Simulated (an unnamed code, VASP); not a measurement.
# Cross-check of Ca4V8O23 (V_O hop (2.7 A)) between VASP and the unnamed code, part 3 of 3

Aim: how closely do two programs agree when they are given the same cell, functional and k mesh? The unnamed-code run is a path of several images between two structures; VASP solves one of them, and the two are compared there.

VASP 6.6.1 and the unnamed code.

So far. Step 6 (VASP: single point, PBEsol, pair 2): The run ends at a pressure of -4.07 GPa, with forces up to 0.38 eV/Å.

### 9. VASP: single point, PBEsol, pair 3

Level of this step: PBEsol, no spin polarisation; plane waves and PAW (Ca_sv, V_sv, O) (VASP).

The same cell, functional and mesh now go to VASP, with its own data sets.

INCAR

```
SYSTEM = Ca4V8O23
PREC = Accurate
ENCUT = 520
EDIFF = 1E-06
NELM = 120
ISMEAR = 0
SIGMA = 0.01
LREAL = Auto
ALGO = Normal
GGA = PS
NELECT = 280
NBANDS = 164
LASPH = .TRUE.
LORBIT = 11
LWAVE = .FALSE.
LCHARG = .FALSE.
ISIF = 2
GGA_COMPAT = .FALSE.
EFERMI = MIDGAP
```

POSCAR

```
Ca4V8O23
1.0
   -1.6434436604      3.6165548525      6.9751949428
    8.7619540585      0.0000000000      7.1928541294
   10.4053977190      3.6165548525      0.2176591865
Ca V O
4 8 23
Direct
    0.9893590048      0.0070991685      0.0246106437
    0.0018373938      0.9837490647      0.4903005862
    0.5050432728      0.4826333977      0.0017003201
    0.4975639382      0.5159359799      0.5002696761
    0.2010709675      0.4836434117      0.2694776815
    0.2163779352      0.4533867643      0.7859804273
    0.7148948999      0.9509622594      0.2842374643
    0.7211411027      0.9442340300      0.7780309606
    0.2815840023      0.0458590216      0.2203005464
    0.2639783287      0.0265130042      0.7265878720
    0.7951125432      0.5481064827      0.2020132151
    0.7827795872      0.5426898099      0.7195429882
    0.4231261488      0.1790404111      0.0791148164
    0.9406176483      0.6886307690      0.0480929190
    0.9240931132      0.6805619349      0.5760550171
    0.1082706220      0.3174460391      0.4395736886
    0.0744103574      0.3173647368      0.9272661408
    0.5735124584      0.8178222724      0.4287872848
    0.5559302414      0.8540198416      0.8844930931
    0.2390833530      0.6102013663      0.2778085721
    0.2541742071      0.6095563267      0.7539200010
    0.7586953461      0.1147720735      0.2330031477
    0.6682393967      0.1583962652      0.6891999898
    0.3742379408      0.3912782754      0.2366307146
    0.3222870993      0.4154537724      0.6847782291
    0.8070859395      0.9029703458      0.1849692474
    0.7772684952      0.9528288972      0.6332581546
    0.2415450317      0.8842589512      0.2637043215
    0.2306070021      0.8799164282      0.7461283563
    0.7761704210      0.3879965912      0.2365768342
    0.7471574342      0.3832920239      0.7550089152
    0.1811524333      0.0909323845      0.3187418235
    0.1590339366      0.0403084767      0.8416244655
    0.6805398168      0.5767137980      0.3035658156
    0.6808941759      0.5788771140      0.8236672706
```

KPOINTS

```
Automatic mesh
0
Gamma
1 1 1
0 0 0
```

PAW data sets: Ca_sv, V_sv and O (PBE family, release 64).

Started as:

```sh
> mpirun -np 4 vasp_gam
```

What it wrote:

```text
[... set-up lines as in an earlier step ...]
 entering main loop
       N       E                     dE             d eps       ncg     rms          rms(c)
DAV:   1     0.483303618419E+04    0.48330E+04   -0.17184E+05   336   0.185E+03
DAV:   2     0.443994100571E+03   -0.43890E+04   -0.42581E+04   352   0.580E+02
DAV:   3    -0.346583129600E+03   -0.79058E+03   -0.77879E+03   400   0.226E+02
DAV:   4    -0.389393112618E+03   -0.42810E+02   -0.42700E+02   392   0.548E+01
DAV:   5    -0.391101484081E+03   -0.17084E+01   -0.17071E+01   576   0.993E+00BRMIX: very serious problems
 the old and the new charge density differ
 old charge density:   282.00000 new  280.00000
    0.141E+02
DAV:   6    -0.349269447046E+03    0.41832E+02   -0.11686E+03   452   0.108E+02    0.853E+01
DAV:   7    -0.341576802601E+03    0.76926E+01   -0.12504E+03   436   0.128E+02    0.750E+01
DAV:   8    -0.316531086173E+03    0.25046E+02   -0.12008E+02   400   0.351E+01    0.373E+01
DAV:   9    -0.301850012883E+03    0.14681E+02   -0.38485E+01   456   0.214E+01    0.112E+01
[...]
DAV:  22    -0.300707940133E+03    0.11008E-04   -0.11877E-04   432   0.379E-02    0.180E-02
DAV:  23    -0.300707939368E+03    0.76509E-06   -0.13382E-05   400   0.139E-02    0.112E-02
DAV:  24    -0.300707939317E+03    0.50426E-07   -0.33486E-06   288   0.771E-03
   1 F= -.30070794E+03 E0= -.30070794E+03  d E =0.000000E+00
```

OUTCAR, selected parts (step 9):

```text
  Total      -11.7729556    -14.9569592    -13.6886850      0.0364986      0.6074503      0.7515198
  in kB      -35.7536865    -45.4232946    -41.5716300      0.1108440      1.8447865      2.2823159
  external PRESSURE =     -40.9162037 kB  Pullay stress =       0.0000000 kB

 POSITION                                       TOTAL-FORCE (eV/Angst)
 -----------------------------------------------------------------------------------
     -1.30767      3.66708      6.95739        -0.036863     -0.010194     -0.011445
     13.71832      1.77984      7.19550         0.023386     -0.010483      0.003021
      3.41649      1.83267      6.99466         0.029889      0.009476     -0.004855
      8.90839      3.60872      7.29055        -0.022791      0.004030      0.011318
      6.71123      1.70176      4.93994         0.127570     -0.076121     -0.253002
     11.79539      3.62508      4.94150         0.199747     -0.004920     -0.179428
     10.11500      3.61342     11.88853         0.193320      0.007466     -0.143516
     15.18390      5.42184     11.99118         0.139877      0.105421     -0.234245
      2.23136      1.81509      2.34191        -0.201995      0.003598      0.159472
      7.35891      3.58244      2.19015        -0.162426      0.000077      0.288192
      5.59779      3.60616      9.53248        -0.171026      0.002720      0.339270
     10.95570      5.43323      9.52014        -0.181245      0.002503      0.160603
      1.69658      1.81638      4.25642        -0.001964     -0.003008      0.012562
      4.98832      3.57573     11.52468        -0.026729     -0.008684      0.023511
[...]
-----------------------------------------------------------------------------------
    total drift:                                0.015501     -0.004034     -0.005282

  FREE ENERGIE OF THE ION-ELECTRON SYSTEM (eV)
  ---------------------------------------------------
  free  energy   TOTEN  =      -300.7079393173 eV

  energy  without entropy=     -300.7079393173  energy(sigma->0) =     -300.70793932

[... 2 parts as in an earlier step ...]

[... 1 further part left out ...]
[key lines of the parts left out:]
E-fermi :   1.1462
```

The run ends at a pressure of -4.09 GPa, with forces up to 0.38 eV/Å.

### 10. Differences

Forces on 7 of the 35 atoms, those with the largest forces and the largest differences (eV/Å; atoms numbered as in POSCAR):

| atom | unnamed code x, y, z | VASP x, y, z |
| --- | --- | --- |
| V5 | 0.002, 0.003, -0.005 | 0.128, -0.076, -0.253 |
| V10 | -0.001, 0.001, -0.001 | -0.162, 0.000, 0.288 |
| V11 | 0.001, 0.001, -0.001 | -0.171, 0.003, 0.339 |
| O24 | -0.003, 0.001, -0.002 | -0.302, 0.101, 0.108 |
| O27 | 0.008, -0.002, -0.001 | -0.304, -0.066, 0.084 |
| O33 | 0.001, 0.000, 0.000 | 0.303, 0.008, -0.122 |
| O34 | -0.003, -0.001, 0.000 | 0.344, -0.012, -0.136 |

The forces differ by 129 meV/Å r.m.s., where the r.m.s. force is 0.004 eV/Å in the unnamed code and 0.129 eV/Å in VASP: the atoms lie near their places of rest in the unnamed code, so a percentage would say little (all taken over all components). The cell carries a charge of +2 e against a uniform background, so its pressure also hangs on how the neutralising background is counted, and in a defect's cell a gap may be the spacing between its levels.

### 11. Outcome

| Property | Result |
| --- | --- |
| r.m.s. force difference (single point, PBEsol, pair 1) | 129 meV/Å |
| r.m.s. force difference (single point, PBEsol, pair 2) | 129 meV/Å |
| r.m.s. force difference (single point, PBEsol, pair 3) | 129 meV/Å |

In words: The r.m.s. force difference is 129 meV/Å (single point, PBEsol, pair 2), beyond the 12 meV/Å picked in this series as the mark of a large difference. What causes the difference of the single point, PBEsol, pair 1 pair stays open here. What causes the difference of the single point, PBEsol, pair 2 pair stays open here. What causes the difference of the single point, PBEsol, pair 3 pair stays open here. 6 further pairs of this series are not shown here. How closely two codes agree says nothing of how well the functional describes the real material.

[Lines on the potential files, build, host, timing and source positions are cut from VASP's logs without a mark.]

[Logs are printed without paths, hosts, clocks, repeated set-up lines and the standing remarks that a program may print on its own settings, such as how far it seeks lower states.]

[Hosts, paths, dates, database ids (printed as entryN), source tags and the programs' standing remarks are cut or masked in the printed files.]

[VASP runs that did not converge can be left out without a line of their own.]
